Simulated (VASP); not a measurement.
# SrCa (P-6m2) in VASP: notebook

SrCa is run at these levels: r2SCAN; tasks: single point.

All numbers are computed with VASP 6.6.1; they aren't measurements. Logs are shortened: lines on timing, memory, paths and dates and some standing lists are left out, and cuts for length are marked.

## (1) The cell of the first run

The structure is hexagonal, space group P-6m2 (No. 187). The conventional cell has a = 4.127 Å, b = 4.127 Å, c = 6.376 Å, α = 90.00°, β = 90.00°, γ = 120.00°. Within 5.2 Å of Sr (site symmetry -6m2) lie 6 Ca at 3.98 Å and 6 Sr at 4.13 Å. Within 5.2 Å of Ca (site symmetry -6m2) lie 6 Sr at 3.98 Å and 6 Ca at 4.13 Å.

## (2) Single point, r2SCAN (strain along c alone, the other axes held: -6.0 %)

POSCAR

```
SrCa
1.0
    4.1271635711      0.0000000000      0.0000000000
   -2.0635817855      3.5742284981      0.0000000000
    0.0000000000      0.0000000000      6.3763474909
Sr Ca
1 1
Direct
    0.6666666667      0.3333333333      0.5000000000
    0.0000000000      0.0000000000      0.0000000000
```

INCAR.step1

```
PREC     = Accurate       # precision mode
ENCUT    = 520            # plane-wave cutoff, eV
ISMEAR   = 0              # smearing method
SIGMA    = 0.1            # smearing width, eV
LREAL    = False          # projectors in reciprocal space
LASPH    = True           # aspherical terms in the spheres
NELM     = 80             # most SCF steps
NBANDS   = 17             # bands
GGA      = PE             # functional
ALGO     = Normal         # electronic algorithm
EDIFF    = 1E-4           # SCF threshold, eV
LWAVE    = True           # write WAVECAR
LCHARG   = False          # write CHGCAR
```

INCAR.step2

```
PREC     = Accurate       # precision mode
ENCUT    = 520            # plane-wave cutoff, eV
EDIFF    = 1E-6           # SCF threshold, eV
ISMEAR   = 0              # smearing method
SIGMA    = 0.1            # smearing width, eV
LREAL    = False          # projectors in reciprocal space
LASPH    = True           # aspherical terms in the spheres
NELM     = 80             # most SCF steps
ALGO     = Normal         # electronic algorithm
ISIF     = 2              # what is computed and relaxed
LWAVE    = False          # write WAVECAR
LCHARG   = False          # write CHGCAR
METAGGA  = R2SCAN         # meta-GGA
LMIXTAU  = True         
NBANDS   = 17             # bands
ISTART   = 1
```

KPOINTS

```
regular mesh
0
Gamma
  12 12 6
```

Potentials or basis: VASP PAW PBE potentials, release 64 (Sr_sv, Ca_sv).

The run is started by

```
cat potpaw_PBE.64/Sr_sv/POTCAR potpaw_PBE.64/Ca_sv/POTCAR > POTCAR
cp INCAR.step1 INCAR
mpirun -np 1 vasp_std > vasp.out
cp INCAR.step2 INCAR
mpirun -np 1 vasp_std > vasp.out
```

OUTCAR:

```text
PREC = Accurate
   ENCUT = 520
   EDIFF = 1E-6
   ISMEAR = 0
   LREAL = False
   LASPH = True
   NELM = 80
   ISIF = 2
   METAGGA = R2SCAN
   ISTART = 1

 ion  position               nearest neighbor table
   1  0.667  0.333  0.500-   2 3.98   2 3.98   2 3.98   2 3.98   2 3.98   2 3.98
   2  0.000  0.000  0.000-   1 3.98   1 3.98   1 3.98   1 3.98   1 3.98   1 3.98

  LATTYP: Found a hexagonal cell.
 ALAT       =     4.1271635711
 C/A-ratio  =     1.5449708695

  Lattice vectors:

 A1 = (   4.1271635711,   0.0000000000,   0.0000000000)
 A2 = (  -2.0635817855,   3.5742284981,   0.0000000000)
 A3 = (   0.0000000000,   0.0000000000,   6.3763474909)

Analysis of symmetry for initial positions (statically):
=====================================================================
 Subroutine PRICEL returns:
 Original cell was already a primitive cell.

 Routine SETGRP: Setting up the symmetry group for a
 hexagonal supercell.

 Subroutine GETGRP returns: Found 12 space group operations
 (whereof 12 operations were pure point group operations)
 out of a pool of 24 trial point group operations.

The static configuration has the point symmetry D_3h.

Analysis of symmetry for dynamics (positions and initial velocities):
=====================================================================
 Subroutine PRICEL returns:
 Original cell was already a primitive cell.

 Routine SETGRP: Setting up the symmetry group for a
 hexagonal supercell.

 Subroutine GETGRP returns: Found 12 space group operations
 (whereof 12 operations were pure point group operations)
 out of a pool of 24 trial point group operations.

The dynamic configuration has the point symmetry D_3h.

 Subroutine INISYM returns: Found 12 space group operations
 (whereof 12 operations are pure point group operations),
 and found     1 'primitive' translations

----------------------------------------------------------------------------------------

                                     Primitive cell

  volume of cell :      94.0602

  direct lattice vectors                    reciprocal lattice vectors
     4.127163571  0.000000000  0.000000000     0.242297157  0.139890329  0.000000000
    -2.063581785  3.574228498  0.000000000     0.000000000  0.279780658  0.000000000
     0.000000000  0.000000000  6.376347491     0.000000000  0.000000000  0.156829596

  length of vectors
     4.127163571  4.127163571  6.376347491     0.279780658  0.279780658  0.156829596

  position of ions in fractional coordinates (direct lattice)
[... 79 lines left out ...]
   EDIFF  = 0.1E-05   stopping-criterion for ELM
   LREAL  =      F    real-space projection
   EDIFFG = 0.1E-04   stopping-criterion for IOM
   NSW    =      0    number of steps for IOM
   IBRION =     -1    ionic relax: 0-MD 1-quasi-New 2-CG
   NFREE  =      0    steps in history (QN), initial steepest desc. (CG)
   ISIF   =      2    stress and relaxation
   ISYM   =      2    0-nonsym 1-usesym 2-fastsym
   POTIM  = 0.5000    time-step for ionic-motion
   TEBEG  =    0.0;   TEEND  =   0.0 temperature during run
   PSTRESS=    0.0 pullay stress
   NELECT =      20.0000    total number of electrons
   NUPDOWN=      -1.0000    fix difference up-down
   EMIN   =  10.00;   EMAX   =-10.00  energy-range for DOS
   EFERMI =   0.00;   METHOD = LEGACY
   ISMEAR =     0;   SIGMA  =   0.10  broadening in eV -4-tet -1-fermi 0-gaus
   EFERMI_NEDOS =   21; number of points for ismear=-14 and -15
   IALGO  =     38    algorithm
   IMIX   =      4    mixing-type and parameters
     AMIX     =   0.40;   BMIX     =  1.00
     AMIX_MAG =   1.60;   BMIX_MAG =  1.00
  volume/ion in A,a.u.               =      47.03       317.37
  Fermi-wavevector in a.u.,A,eV,Ry     =   0.977124  1.846496 12.990442  0.954771
  Thomas-Fermi vector in A             =   2.107796
   LORBIT       =      0    0 simple, 1 ext, 2 COOP (PROOUT), +10 PAW based schemes
   METAGGA = R2SCAN    functional components
   LHFCALC =     F    Hartree Fock is set to
   AEXX    =    0.0000 exact exchange contribution
   IVDW    =     0    specifies the selected vdW correction
   LEPSILON=     F    determine dielectric tensor
   LRPA    =     F    only Hartree local field effects (RPA)
 non-spin polarized calculation
 Gauss-broadening in eV      SIGMA  =   0.10
  energy-cutoff  :      520.00
  volume of cell :       94.06
 maximum number of plane-waves:      2556
 NGX is ok and might be reduce to    32
   NGX = 15   NGY = 15   NGZ = 23

 number of electron      19.9999998 magnetization

 Free energy of the ion-electron system (eV)
  ---------------------------------------------------
  ext. energy  EPLUGINS =         0.00000000
  ---------------------------------------------------
  free energy    TOTEN  =       -22.03294551 eV

  energy without entropy =      -22.02010996  energy(sigma->0) =      -22.02652774

 E-fermi :   1.9942     XC(G=0):  -8.0949

 val. band max:        1.9761897762   @ k =   0.1667   0.1667   0.0000
 cond. band min:       1.9958621217   @ k =   0.4167   0.1667   0.5000
 fundamental gap:      0.0196723455
 Fermi energy:         1.9942248052

 k-point     1 :       0.0000    0.0000    0.0000
  band No.  band energies     occupation
      1     -42.0838      2.00000
      2     -35.8176      2.00000
      3     -22.2048      2.00000
      4     -22.1389      2.00000
      5     -22.1388      2.00000
      6     -17.2107      2.00000
[... 457 lines left out ...]
      4     -22.1859      2.00000
      5     -22.1503      2.00000
      6     -17.2573      2.00000
[... 9 lines left out ...]
     16       5.4315      0.00000
     17       5.8834      0.00000

 [... further k-points ...]

------------------------ aborting loop because EDIFF is reached ----------------------------------------

  FORCE on cell =-STRESS in cart. coord.  units (eV):
  Direction    XX          YY          ZZ          XY          YZ          ZX
  --------------------------------------------------------------------------------------
  -------------------------------------------------------------------------------------
  Total        0.3262525      0.3262525      1.2560419      0.0000000     -0.0000000      0.0000000
  in kB        5.5572315      5.5572315     21.3948243      0.0000000     -0.0000000      0.0000000
  external PRESSURE =      10.8364291 kB  Pullay stress =       0.0000000 kB

 VOLUME and BASIS-vectors are now :
 -----------------------------------------------------------------------------
  energy-cutoff  :      520.00
  volume of cell :       94.06
      direct lattice vectors                 reciprocal lattice vectors
     4.127163571  0.000000000  0.000000000     0.242297157  0.139890329  0.000000000
    -2.063581785  3.574228498  0.000000000     0.000000000  0.279780658  0.000000000
     0.000000000  0.000000000  6.376347491     0.000000000  0.000000000  0.156829596

 POSITION                                       TOTAL-FORCE (eV/Angst)
 -----------------------------------------------------------------------------------
      2.06358      1.19141      3.18817        -0.000000      0.000000      0.000000
      0.00000      0.00000      0.00000         0.000000     -0.000000      0.000000
 -----------------------------------------------------------------------------------
    total drift:                               -0.000000      0.000000      0.000000

  FREE ENERGIE OF THE ION-ELECTRON SYSTEM (eV)
  ---------------------------------------------------
  free  energy   TOTEN  =       -22.0329455148 eV

  energy  without entropy=      -22.0201099633  energy(sigma->0) =      -22.02652774
```

Wall time 5.1 min (1 thread of AMD EPYC 9R45 (Zen 5), shared host); peak memory 0.28 GiB.

What came out:

```
Free energy            : -22.0329 eV
Pressure               : 1.1 GPa
Band gap on the k mesh : zero (bands 10 and 11 overlap by 0.54 eV)
```

Stress tensor (GPa, compression positive):
```
0.56 0.00 0.00
0.00 0.56 0.00
0.00 0.00 2.14
```

Caveat: the cell differs from its parent crystal (strain along c alone, the other axes held: -6.0 %); the PAW data sets were made with another functional, which shifts forces and pressure a little.

## (3) Single point, r2SCAN (strain along c alone, the other axes held: -4.0 %)

Edit POSCAR of step 2 so:

```diff
@@ -4,3 +4,3 @@
    -2.0635817855      3.5742284981      0.0000000000
-    0.0000000000      0.0000000000      6.3763474909
+    0.0000000000      0.0000000000      6.5120144588
 Sr Ca
```

INCAR.step1

```
SYSTEM = SrCa
  PREC = Accurate
  ENCUT = 520
  ISMEAR = 0
  SIGMA = 0.1
  LREAL = .FALSE.
  LASPH = .TRUE.
  NELM = 100
  NBANDS = 17
  GGA = PE
  ALGO = Normal
  EDIFF = 1E-4
  LWAVE = .TRUE.
  LCHARG = .FALSE.
```

INCAR.step2

```
SYSTEM = SrCa
  PREC = Accurate
  ENCUT = 520
  EDIFF = 1E-6
  ISMEAR = 0
  SIGMA = 0.1
  LREAL = .FALSE.
  LASPH = .TRUE.
  NELM = 100
  ALGO = Normal
  ISIF = 2
  LWAVE = .FALSE.
  LCHARG = .TRUE.
  METAGGA = R2SCAN
  LMIXTAU = .TRUE.
  LELF = .TRUE.
  LVHAR = .TRUE.
  NBANDS = 17
  ISTART = 1
```

KPOINTS

```
Automatic mesh
0
G
  12 12 6
  0 0 0
```

Potentials or basis: VASP PAW PBE potentials, release 64 (Sr_sv, Ca_sv).

The run is started by

```
cat potpaw_PBE.64/Sr_sv/POTCAR potpaw_PBE.64/Ca_sv/POTCAR > POTCAR
cp INCAR.step1 INCAR
mpirun -np 1 vasp_std > vasp.out
cp INCAR.step2 INCAR
mpirun -np 1 vasp_std > vasp.out
```

OUTCAR:

```text
SYSTEM = SrCa
   PREC = Accurate
   ENCUT = 520
   EDIFF = 1E-6
   ISMEAR = 0
   LREAL = .FALSE.
   LASPH = .TRUE.
   NELM = 100
   ISIF = 2
   METAGGA = R2SCAN
   ISTART = 1

 ion  position               nearest neighbor table
   1  0.667  0.333  0.500-   2 4.03   2 4.03   2 4.03   2 4.03   2 4.03   2 4.03
   2  0.000  0.000  0.000-   1 4.03   1 4.03   1 4.03   1 4.03   1 4.03   1 4.03

  LATTYP: Found a hexagonal cell.
 ALAT       =     4.1271635711
 C/A-ratio  =     1.5778425901

  Lattice vectors:

 A1 = (   4.1271635711,   0.0000000000,   0.0000000000)
 A2 = (  -2.0635817855,   3.5742284981,   0.0000000000)
 A3 = (   0.0000000000,   0.0000000000,   6.5120144588)

Analysis of symmetry for initial positions (statically):
=====================================================================
 Subroutine PRICEL returns:
 Original cell was already a primitive cell.

 Routine SETGRP: Setting up the symmetry group for a
 hexagonal supercell.

 Subroutine GETGRP returns: Found 12 space group operations
 (whereof 12 operations were pure point group operations)
 out of a pool of 24 trial point group operations.

The static configuration has the point symmetry D_3h.

Analysis of symmetry for dynamics (positions and initial velocities):
=====================================================================
 Subroutine PRICEL returns:
 Original cell was already a primitive cell.

 Routine SETGRP: Setting up the symmetry group for a
 hexagonal supercell.

 Subroutine GETGRP returns: Found 12 space group operations
 (whereof 12 operations were pure point group operations)
 out of a pool of 24 trial point group operations.

The dynamic configuration has the point symmetry D_3h.

 Subroutine INISYM returns: Found 12 space group operations
 (whereof 12 operations are pure point group operations),
 and found     1 'primitive' translations

----------------------------------------------------------------------------------------

                                     Primitive cell

[... 111 lines left out ...]
  volume/ion in A,a.u.               =      48.03       324.13
  Fermi-wavevector in a.u.,A,eV,Ry     =   0.970290  1.833583 12.809387  0.941463
  Thomas-Fermi vector in A             =   2.100413
   LORBIT       =      0    0 simple, 1 ext, 2 COOP (PROOUT), +10 PAW based schemes
   METAGGA = R2SCAN    functional components
   LHFCALC =     F    Hartree Fock is set to
   AEXX    =    0.0000 exact exchange contribution
   IVDW    =     0    specifies the selected vdW correction
   LEPSILON=     F    determine dielectric tensor
   LRPA    =     F    only Hartree local field effects (RPA)
 non-spin polarized calculation
 Gauss-broadening in eV      SIGMA  =   0.10
  energy-cutoff  :      520.00
  volume of cell :       96.06
 maximum number of plane-waves:      2616
 NGX is ok and might be reduce to    32
   NGX = 15   NGY = 15   NGZ = 25

 number of electron      19.9999999 magnetization

 Free energy of the ion-electron system (eV)
  ---------------------------------------------------
  ext. energy  EPLUGINS =         0.00000000
  ---------------------------------------------------
  free energy    TOTEN  =       -22.05647465 eV

  energy without entropy =      -22.04538138  energy(sigma->0) =      -22.05092801

 E-fermi :   1.8884     XC(G=0):  -8.0259

 val. band max:        1.8660725059   @ k =   0.2500  -0.0000   0.0000
 cond. band min:       1.8940149793   @ k =   0.1667   0.1667   0.0000
 fundamental gap:      0.0279424734
 Fermi energy:         1.8884402100

 k-point     1 :       0.0000    0.0000    0.0000
  band No.  band energies     occupation
      1     -42.2182      2.00000
      2     -35.9443      2.00000
      3     -22.3266      2.00000
      4     -22.2733      2.00000
      5     -22.2733      2.00000
      6     -17.3217      2.00000
[... 457 lines left out ...]
      4     -22.3195      2.00000
      5     -22.2846      2.00000
      6     -17.3837      2.00000
[... 9 lines left out ...]
     16       5.3336      0.00000
     17       5.6868      0.00000

 [... further k-points ...]

------------------------ aborting loop because EDIFF is reached ----------------------------------------

  FORCE on cell =-STRESS in cart. coord.  units (eV):
  Direction    XX          YY          ZZ          XY          YZ          ZX
  --------------------------------------------------------------------------------------
  -------------------------------------------------------------------------------------
  Total        0.1761004      0.1761004      0.9241252      0.0000000      0.0000000      0.0000000
  in kB        2.9371198      2.9371198     15.4131731      0.0000000      0.0000000      0.0000000
  external PRESSURE =       7.0958042 kB  Pullay stress =       0.0000000 kB

 VOLUME and BASIS-vectors are now :
 -----------------------------------------------------------------------------
  energy-cutoff  :      520.00
  volume of cell :       96.06
      direct lattice vectors                 reciprocal lattice vectors
     4.127163571  0.000000000  0.000000000     0.242297157  0.139890329  0.000000000
    -2.063581785  3.574228498  0.000000000     0.000000000  0.279780658  0.000000000
     0.000000000  0.000000000  6.512014459     0.000000000  0.000000000  0.153562313

 POSITION                                       TOTAL-FORCE (eV/Angst)
 -----------------------------------------------------------------------------------
      2.06358      1.19141      3.25601        -0.000000      0.000000      0.000000
      0.00000      0.00000      0.00000         0.000000     -0.000000      0.000000
 -----------------------------------------------------------------------------------
    total drift:                               -0.000000      0.000000      0.000000

  FREE ENERGIE OF THE ION-ELECTRON SYSTEM (eV)
  ---------------------------------------------------
  free  energy   TOTEN  =       -22.0564746500 eV

  energy  without entropy=      -22.0453813763  energy(sigma->0) =      -22.05092801
```

OUTCAR.step1:

```text
SYSTEM = SrCa
   PREC = Accurate
   ENCUT = 520
   ISMEAR = 0
   LREAL = .FALSE.
   LASPH = .TRUE.
[... 703 lines left out ...]
      2.06358      1.19141      3.25601         0.000000      0.000000      0.000000
      0.00000      0.00000      0.00000        -0.000000     -0.000000      0.000000
 -----------------------------------------------------------------------------------
    total drift:                               -0.000000      0.000000      0.000000

  FREE ENERGIE OF THE ION-ELECTRON SYSTEM (eV)
  ---------------------------------------------------
  free  energy   TOTEN  =        -3.5119772168 eV

  energy  without entropy=       -3.4995581935  energy(sigma->0) =       -3.50576771
```

OSZICAR.step1:

```text
N       E                     dE             d eps       ncg     rms          rms(c)
DAV:   1     0.140994015284E+03    0.14099E+03   -0.94284E+03  2584   0.103E+03
DAV:   2     0.402036634607E+01   -0.13697E+03   -0.13521E+03  3163   0.271E+02
DAV:   3    -0.334795423103E+01   -0.73683E+01   -0.73204E+01  4810   0.491E+01
DAV:   4    -0.351411806592E+01   -0.16616E+00   -0.16580E+00  3445   0.685E+00
DAV:   5    -0.351933669871E+01   -0.52186E-02   -0.52168E-02  4255   0.868E-01    0.123E+01
DAV:   6    -0.351299179863E+01    0.63449E-02   -0.21234E-02  3902   0.133E+00    0.716E+00
DAV:   7    -0.351219850531E+01    0.79329E-03   -0.26906E-02  3706   0.167E+00    0.286E-01
DAV:   8    -0.351194717746E+01    0.25133E-03   -0.17504E-03  4049   0.291E-01    0.906E-02
DAV:   9    -0.351197721677E+01   -0.30039E-04   -0.23361E-04  3004   0.877E-02
   1 F= -.35119772E+01 E0= -.35057677E+01  d E =-.124190E-01
```

Wall time 4.9 min (1 thread of AMD EPYC 9R45 (Zen 5), shared host); peak memory 0.29 GiB.

Results:

| Quantity | Value |
| --- | --- |
| Free energy | -22.0565 eV |
| Pressure | 0.7 GPa |
| Band gap on the k mesh | zero (bands 10 and 11 overlap by 0.52 eV) |

Stress tensor (GPa, compression positive):
```
0.29 0.00 0.00
0.00 0.29 0.00
0.00 0.00 1.54
```

Caveat: the cell differs from its parent crystal (strain along c alone, the other axes held: -4.0 %); the PAW data sets were made with another functional, which shifts forces and pressure a little.

[end of part 1 of 2]

The gap in the log of VASP goes by the Fermi energy; the results here count the filled bands.